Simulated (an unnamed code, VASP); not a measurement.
## Hf2Cu in two plane-wave programs

Aim: how closely do two programs agree when they are given the same cell, functional and k mesh? The structure shown is the end of the VASP relaxation below.

Method: plane waves, with VASP 6.6.1 beside it; single point at PBEsol with D3(BJ), in the unnamed code.

### 1. The starting structure

The cell holds 6 atoms: 4 Hf and 2 Cu. Its edges and angles: a = 3.170 Å, b = 3.170 Å, c = 24.352 Å, α = 90.0°, β = 90.0°, γ = 90.0°. It derives from Hf2Cu. The (0 0 1) slab of Hf2Cu, cut from the database cell (so at first; earlier steps may have moved the atoms). Vacuum lies along c.

As a file:

```cif
data_structure
_symmetry_space_group_name_H-M 'P 1'
_symmetry_Int_Tables_number 1
_cell_length_a 3.1695
_cell_length_b 3.1695
_cell_length_c 24.3520
_cell_angle_alpha 90.000
_cell_angle_beta 90.000
_cell_angle_gamma 90.000
_cell_volume 244.63
loop_
_atom_site_label
_atom_site_type_symbol
_atom_site_fract_x
_atom_site_fract_y
_atom_site_fract_z
_atom_site_occupancy
Hf1 Hf 0.50000 0.50000 0.30798 1
Hf2 Hf 0.00000 0.00000 0.39028 1
Hf3 Hf 0.00000 0.00000 0.52907 1
Hf4 Hf 0.50000 0.50000 0.61218 1
Cu5 Cu 0.50000 0.50000 0.46343 1
Cu6 Cu 0.00000 0.00000 0.67413 1
```

### 2. VASP: relaxation, PBEsol with D3(BJ)

This run makes the geometry at which the two programs are then compared.

Lines of VASP's logs that name or quote its potential files are left out.

The input, INCAR:

```
SYSTEM = Hf2Cu
PREC = Normal
ENCUT = 370
EDIFF = 1E-05
NELM = 120
ISMEAR = 0
SIGMA = 0.1
LREAL = .FALSE.
ALGO = Fast
GGA = PS
IVDW = 12
NBANDS = 45
LORBIT = 11
LWAVE = .FALSE.
LCHARG = .FALSE.
KPAR = 2
IBRION = 2
NSW = 40
ISIF = 2
EDIFFG = -0.03
POTIM = 0.4
MAXMIX = 40
IDIPOL = 3
LDIPOL = .TRUE.
DIPOL = 0.5 0.5 0.502
```

The input, POSCAR:

```
Hf2Cu
1.0
    3.1695000000      0.0000000000      0.0000000000
    0.0000000000      3.1695000000      0.0000000000
    0.0000000000      0.0000000000     24.3519720000
Hf Cu
4 2
Selective dynamics
Direct
    0.5000000000      0.5000000000      0.3079832700  F F F
    0.0000000000      0.0000000000      0.3902761600  F F F
    0.0000000000      0.0000000000      0.5365746100  T T T
    0.5000000000      0.5000000000      0.6188675000  T T T
    0.5000000000      0.5000000000      0.4634253900  F F F
    0.0000000000      0.0000000000      0.6920167300  T T T
```

The input, KPOINTS:

```
Automatic mesh
0
Gamma
8 8 1
0 0 0
```

The projector-augmented-wave data sets are Hf_pv and Cu_pv (PBE family, release 64).

Command:

```bash
$ mpirun -np 2 vasp_std
```

Numbers of over 12 decimals in the logs are rounded to 6 here.

What it wrote:

```text
[banner, memory and clock lines left out]
running    2 mpi-ranks, on    1 nodes
 distrk:  each k-point on    1 cores,    2 groups
 distr:  one band on    1 cores,    1 groups

 POSCAR found type information on POSCAR HfCu
 POSCAR found :  2 types and       6 ions
|                                                                             |
|               ----> ADVICE to this user running VASP <----                  |
|                                                                             |
|     You enforced a specific xc type in the INCAR file but a different       |
|     [... a line on the potential file left out ...]
|     I HOPE YOU KNOW WHAT YOU ARE DOING!                                     |
|                                                                             |

 LDA part: xc-table for (Slater+PW92), standard interpolation
 POSCAR, INCAR and KPOINTS ok, starting setup
 FFT: planning ... GRIDC
 FFT: planning ... GRID_SOFT
 FFT: planning ... GRID
 WAVECAR not read
 entering main loop
       N       E                     dE             d eps       ncg     rms          rms(c)
DAV:   1     0.411424612769E+03    0.41142E+03   -0.40607E+04  1686   0.121E+03
DAV:   2    -0.286595356941E+02   -0.44008E+03   -0.42898E+03  1525   0.384E+02
DAV:   3    -0.554844566582E+02   -0.26825E+02   -0.25914E+02  1671   0.844E+01
DAV:   4    -0.568064210114E+02   -0.13220E+01   -0.12991E+01  1882   0.161E+01
DAV:   5    -0.568512186664E+02   -0.44798E-01   -0.44651E-01  1800   0.279E+00    0.124E+02
RMM:   6    -0.945347446670E+02   -0.37684E+02   -0.27478E+02  1630   0.943E+01    0.969E+01
RMM:   7    -0.212351031438E+03   -0.11782E+03   -0.19738E+02  1662   0.668E+01    0.961E+01
RMM:   8    -0.984306904516E+02    0.11392E+03   -0.10489E+02  1704   0.366E+01    0.668E+01
RMM:   9    -0.769091500491E+02    0.21522E+02   -0.15625E+02  1697   0.665E+01    0.687E+01
RMM:  10    -0.700763867260E+02    0.68328E+01   -0.23089E+01  1572   0.236E+01    0.583E+01
RMM:  11    -0.831676137402E+02   -0.13091E+02   -0.21730E+01  1544   0.170E+01    0.603E+01
RMM:  12    -0.562967409328E+02    0.26871E+02   -0.68911E+00  1395   0.128E+01    0.307E+01
RMM:  13    -0.535864983539E+02    0.27102E+01   -0.26026E+00  1567   0.687E+00    0.291E+01
RMM:  14    -0.554363290514E+02   -0.18498E+01   -0.10051E+00  1528   0.535E+00    0.316E+01
[...]
RMM:  34    -0.493355050948E+02   -0.56263E-01   -0.10860E-02  1876   0.264E-01    0.157E+01
RMM:  35    -0.492084929113E+02    0.12701E+00   -0.10852E-01  2306   0.948E-01    0.106E+01
RMM:  36    -0.492632441657E+02   -0.54751E-01   -0.87773E-01  2440   0.362E+00    0.102E+01
RMM:  37    -0.494354542718E+02   -0.17221E+00   -0.56716E-01  2388   0.172E+00    0.950E+00
RMM:  38    -0.493723874666E+02    0.63067E-01   -0.50986E-02  2018   0.659E-01    0.943E+00
RMM:  39    -0.495174017514E+02   -0.14501E+00   -0.14148E-01  2337   0.136E+00    0.973E+00
RMM:  40    -0.494518392236E+02    0.65563E-01   -0.27285E-02  2075   0.527E-01    0.949E+00
RMM:  41    -0.495431692076E+02   -0.91330E-01   -0.38375E-02  2097   0.460E-01    0.105E+01
[...]
DAV:   1    -0.490199457484E+02    0.15924E+00   -0.73005E+00  1542   0.533E+01    0.145E+00
RMM:   2    -0.491683578563E+02   -0.14841E+00   -0.15614E+00  1535   0.570E+00    0.700E-01
RMM:   3    -0.491857280392E+02   -0.17370E-01   -0.17711E-01  1769   0.188E+00    0.891E-01
RMM:   4    -0.491865148174E+02   -0.78678E-03   -0.24355E-02  1811   0.628E-01    0.376E-01
RMM:   5    -0.491869518413E+02   -0.43702E-03   -0.25570E-03  1705   0.235E-01    0.295E-01
RMM:   6    -0.491870162075E+02   -0.64366E-04   -0.67827E-04  1408   0.143E-01    0.237E-01
RMM:   7    -0.491870467935E+02   -0.30586E-04   -0.25254E-04  1376   0.714E-02    0.144E-01
RMM:   8    -0.491870072139E+02    0.39580E-04   -0.97302E-05  1110   0.396E-02    0.808E-02
RMM:   9    -0.491870780928E+02   -0.70879E-04   -0.51676E-05   949   0.248E-02    0.381E-02
RMM:  10    -0.491871124987E+02   -0.34406E-04   -0.20247E-05   823   0.184E-02    0.270E-02
RMM:  11    -0.491871223908E+02   -0.98920E-05   -0.54297E-06   737   0.119E-02
  11 F= -.51478264E+02 E0= -.51467523E+02  d E =-.120472E-01
[... from here on, the cycles between the ionic steps are left out ...]
  12 F= -.51497711E+02 E0= -.51486646E+02  d E =-.314940E-01
  13 F= -.51500537E+02 E0= -.51489095E+02  d E =-.343201E-01
  14 F= -.51503434E+02 E0= -.51492094E+02  d E =-.289702E-02
  15 F= -.51503931E+02 E0= -.51492611E+02  d E =-.339350E-02
  16 F= -.51504254E+02 E0= -.51493000E+02  d E =-.371642E-02
  17 F= -.51504258E+02 E0= -.51493010E+02  d E =-.372093E-02
  18 F= -.51504260E+02 E0= -.51493012E+02  d E =-.372318E-02
 curvature:  -5.41 expect dE=-0.122E-02 dE for cont linesearch -0.114E-04
 ZBRENT: accuracy reached
 trial: gam=-0.19261 g(F)=  0.226E-03 g(S)=  0.000E+00 ort = 0.129E-03 (trialstep = 0.198E+01)
 search vector abs. value=  0.468E-03
 bond charge predicted
       N       E                     dE             d eps       ncg     rms          rms(c)
DAV:   1    -0.491838626864E+02    0.37138E-02   -0.33547E-01  1494   0.895E+00    0.255E-01
RMM:   2    -0.491882103921E+02   -0.43477E-02   -0.44927E-02  1459   0.103E+00    0.169E-01
RMM:   3    -0.491886342627E+02   -0.42387E-03   -0.47367E-03  1679   0.328E-01    0.747E-02
RMM:   4    -0.491887082811E+02   -0.74018E-04   -0.52196E-04  1675   0.106E-01    0.755E-02
RMM:   5    -0.491887184056E+02   -0.10124E-04   -0.80542E-05  1197   0.415E-02    0.792E-02
RMM:   6    -0.491887209728E+02   -0.25672E-05   -0.15603E-05   773   0.200E-02
  19 F= -.51504566E+02 E0= -.51493436E+02  d E =-.305924E-03
 trial-energy change:   -0.000306  1 .order   -0.000264   -0.000397   -0.000130
 step:   2.4223(harm=  2.9422)  dis= 0.00874  next Energy=   -51.504582 (dE=-0.321E-03)
 reached required accuracy - stopping structural energy minimisation
```

Hardware: 2 MPI ranks of Intel Xeon Platinum 8259CL at 2.50GHz (Skylake/Cascade Lake), shared host.

OUTCAR, selected parts (step 2):

```text
ion  position               nearest neighbor table
   1  0.500  0.500  0.308-   2 3.01   2 3.01   2 3.01   2 3.01
   2  0.000  0.000  0.390-   5 2.86   5 2.86   5 2.86   5 2.86   1 3.01   1 3.01   1 3.01   1 3.01
                             3 3.56
   3  0.000  0.000  0.537-   5 2.86   5 2.86   5 2.86   5 2.86   4 3.01   4 3.01   4 3.01   4 3.01
                             2 3.56
   4  0.500  0.500  0.619-   6 2.86   6 2.86   6 2.86   6 2.86   3 3.01   3 3.01   3 3.01   3 3.01

  LATTYP: Found a simple tetragonal cell.
 ALAT       =     3.1695000000
 C/A-ratio  =     7.6832219593

 Subroutine GETGRP returns: Found  8 space group operations
 (whereof  8 operations were pure point group operations)

The static configuration has the point symmetry C_4v.

 Found     15 irreducible k-points:

   k-points           NKPTS =     15   k-points in BZ     NKDIM =     15   number of bands    NBANDS=     45

   dimension x,y,z NGX =    16 NGY =   16 NGZ =  120
   dimension x,y,z NGXF=    32 NGYF=   32 NGZF=  240

   ENCUT  =  370.0 eV  27.19 Ry    5.21 a.u.   4.97  4.97 38.19*2*pi/ulx,y,z

   NELECT =      74.0000    total number of electrons

 k-points in reciprocal lattice and weights: Automatic mesh
   0.00000000  0.00000000  0.00000000       0.016
   0.12500000  0.00000000  0.00000000       0.062
   0.25000000  0.00000000  0.00000000       0.062
   0.37500000  0.00000000  0.00000000       0.062
   0.50000000  0.00000000  0.00000000       0.031
   0.12500000  0.12500000  0.00000000       0.062
   0.25000000  0.12500000  0.00000000       0.125
   0.37500000  0.12500000  0.00000000       0.125
   0.50000000  0.12500000  0.00000000       0.062
[...]
0.50000000  0.37500000  0.00000000       0.062
   0.50000000  0.50000000  0.00000000       0.016

 Edisp (eV)   -2.31668

 dipolmoment           0.000000      0.000000      0.029608 electrons x Angstroem

 average (electrostatic) potential at core
       1 -41.9809       2 -41.5901       3 -41.6046       4 -41.5472       5 -86.6971
       6 -86.2482

 E-fermi :   0.1706

 k-point     1 :       0.0000    0.0000    0.0000
  band No.  band energies     occupation
    ...
     32      -2.5856      2.00000
     33      -1.6294      2.00000
     34      -1.3359      2.00000
     35      -1.2611      2.00000
     36      -0.6990      2.00000
     37       0.2869      0.10003
     38       0.7954      0.00000
     39       0.9709      0.00000
     40       1.7642      0.00000
     41       1.7642      0.00000
    ...

 k-point     2 :       0.1250    0.0000    0.0000
  band No.  band energies     occupation
    ...
     32      -2.6282      2.00000
     33      -1.4280      2.00000
     34      -1.1904      2.00000
     35      -1.1439      2.00000
     36      -0.6682      2.00000
     37       0.2430      0.30586
     38       0.9483      0.00000
     39       1.0257      0.00000
     40       1.5972      0.00000
     41       1.8913      0.00000
    ...

 k-point     3 :       0.2500    0.0000    0.0000
  band No.  band energies     occupation
    ...
     33      -1.1406      2.00000
     34      -0.8693      2.00000
     35      -0.7853      2.00000
     36      -0.5008      2.00000
     37       0.0783      1.80859
     38       0.8089      0.00000
     39       1.0725      0.00000
     40       1.4300      0.00000
     41       1.7650      0.00000
     42       2.0393      0.00000
    ...

 Edisp (eV)   -2.31585

  Total      -6.70663    -6.70663    -3.64761     0.00000     0.00000     0.00000
  in kB     -43.92377   -43.92377   -23.88930     0.00000     0.00000     0.00000
  external pressure =      -37.25 kB  Pullay stress =        0.00 kB

  energy-cutoff  :      370.00
  volume of cell :      244.63
      direct lattice vectors                 reciprocal lattice vectors
     3.169500000  0.000000000  0.000000000     0.315507178  0.000000000  0.000000000
     0.000000000  3.169500000  0.000000000     0.000000000  0.315507178  0.000000000
     0.000000000  0.000000000 24.351972000     0.000000000  0.000000000  0.041064436

 POSITION                                       TOTAL-FORCE (eV/Angst)
 -----------------------------------------------------------------------------------
      1.58475      1.58475      7.50000        -0.000000      0.000000      0.440016
      0.00000      0.00000      9.50399         0.000000      0.000000     -0.098676
      0.00000      0.00000     12.88395        -0.000000      0.000000      0.020526
      1.58475      1.58475     14.90770        -0.000000     -0.000000      0.008320
      1.58475      1.58475     11.28532        -0.000000      0.000000     -0.355622
      0.00000      0.00000     16.41649        -0.000000     -0.000000     -0.014564
 -----------------------------------------------------------------------------------
    total drift:                                0.000000     -0.000000      0.010574

  FREE ENERGIE OF THE ION-ELECTRON SYSTEM (eV)
  ---------------------------------------------------
  free  energy   TOTEN  =       -51.5045663503 eV

  energy  without entropy=      -51.4823064779  energy(sigma->0) =      -51.49343641

 reached required accuracy - stopping structural energy minimisation

 vacuum level on the upper side and lower side of the slab         4.274         3.726

 total charge
# of ion       s       p       d       tot
------------------------------------------
    1        0.410   6.271   1.561   8.241
    2        0.393   6.421   1.571   8.384
    3        0.399   6.449   1.593   8.440
    4        0.400   6.420   1.634   8.454
    5        0.370   6.205   8.802  15.378
    6        0.369   6.110   8.870  15.349
--------------------------------------------------
tot          2.341  37.875  24.030  64.246

[... 3 further parts left out ...]
```

CONTCAR:

```
Hf2Cu
   1.00000000000000
     3.1695000000000002    0.0000000000000000    0.0000000000000000
     0.0000000000000000    3.1695000000000002    0.0000000000000000
     0.0000000000000000    0.0000000000000000   24.3519720000000000
  Hf              Cu
     4     2
Selective dynamics
Direct
     0.5000000000000000    0.5000000000000000    0.3079832700000011   F   F   F
     0.0000000000000000    0.0000000000000000    0.3902761599999991   F   F   F
     0.0000000000000000    0.0000000000000000    0.5290722880258409   T   T   T
     0.5000000000000000    0.5000000000000000    0.6121763257253316   T   T   T
     0.5000000000000000    0.5000000000000000    0.4634253899999976   F   F   F
     0.0000000000000000    0.0000000000000000    0.6741337230174287   T   T   T
```

Harder data sets than Hf_pv exist (the GW ones), and pressures, volumes and forces can shift noticeably with them. Dispersion corrections of this kind ignore metallic screening and tend to overbind metals. The run keeps the 8 symmetry operations of its start, so it cannot find a distortion of lower symmetry.

(Part 1 of 2 ends here.)

[Lines on the potential files, build, host, timing and source positions are cut from VASP's logs without a mark.]

[Logs are printed without paths, hosts, clocks, repeated set-up lines and the standing remarks that a program may print on its own settings, such as how far it seeks lower states.]

[Hosts, paths, dates, database ids (printed as entryN), source tags and the programs' standing remarks are cut or masked in the printed files.]
